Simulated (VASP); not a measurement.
# TiB2: free energy less that at the narrowest width against gaussian width σ, fitted and tested on a withheld row

System: TiB2, 1 Ti and 2 B in the cell. From the study “TiB2: accuracy against cost in the smearing and k-mesh”.

Method: convergence of r2SCAN results with the smearing; plane waves and PAW (VASP 6.6.1).

One cell and one 10×10×8 mesh.

Computed values, one withheld:

| Gaussian width σ (eV) | free energy less that at the narrowest width (meV/atom) |
| --- | --- |
| 0.01 | 0.00 |
| 0.05 | -0.14 |
| 0.1 | -0.63 |
| 0.2 | ? |
| 0.5 | -9.78 |

Q: Choose a law, fit it, and give the withheld free energy less that at the narrowest width (gaussian width σ = 0.2 eV).

**Law.** In a metal whose density of states N is smooth at the Fermi level, smearing lowers the free energy by N σ²/4; the slope and curvature of N add a term in σ⁴, so the fit is a parabola in s = σ². In symbols, F = c0 + c1 s + c2 s², with free energy less that at the narrowest width in meV/atom.

**Fit.** Least squares on 4 rows gives c0 = 0.013236, c1 = -65.1382 and c2 = 103.861.

| Gaussian width σ (eV) | s | computed | fit | computed − fit |
| --- | --- | --- | --- | --- |
| 0.01 | 1.000e-4 | 0.00 | 0.007 | -0.007 |
| 0.05 | 0.0025 | -0.14 | -0.149 | 0.009 |
| 0.1 | 0.01 | -0.63 | -0.628 | -0.002 |
| 0.5 | 0.25 | -9.78 | -9.780 | 0.000 |

The linear term gives N = 0.26 states per eV and atom, an average over the width; on a finite mesh the narrowest widths see single levels, not a smooth N.

**Prediction.** At gaussian width σ = 0.2 eV, s = 0.04, so the law predicts -2.426 meV/atom. The computed value is -2.20 meV/atom, 0.226 above the prediction (9.3 % of it). The row lies between fitted rows, so this is an interpolation.

So the prediction fails: the law follows the fitted rows but not this one.

Measured cost of this study's runs, whether or not they are used above (VASP, SCF, r2SCAN, TiB2, 3 atoms, k-mesh 10×10×8, cutoff 420 eV): 11 runs, 39 to 41 s each, on 4 MPI ranks of Intel Xeon 6975P-C (Granite Rapids), shared host.

[Hosts, paths, dates, database ids (printed as entryN), source tags and the programs' standing remarks are cut or masked in the printed files.]

[A measured line is paired with the nearest computed mode of its activity, which favours agreement.]

[In band tables of VASP the shares of atoms and orbitals are scaled to a sum of 1 inside the atoms' spheres.]
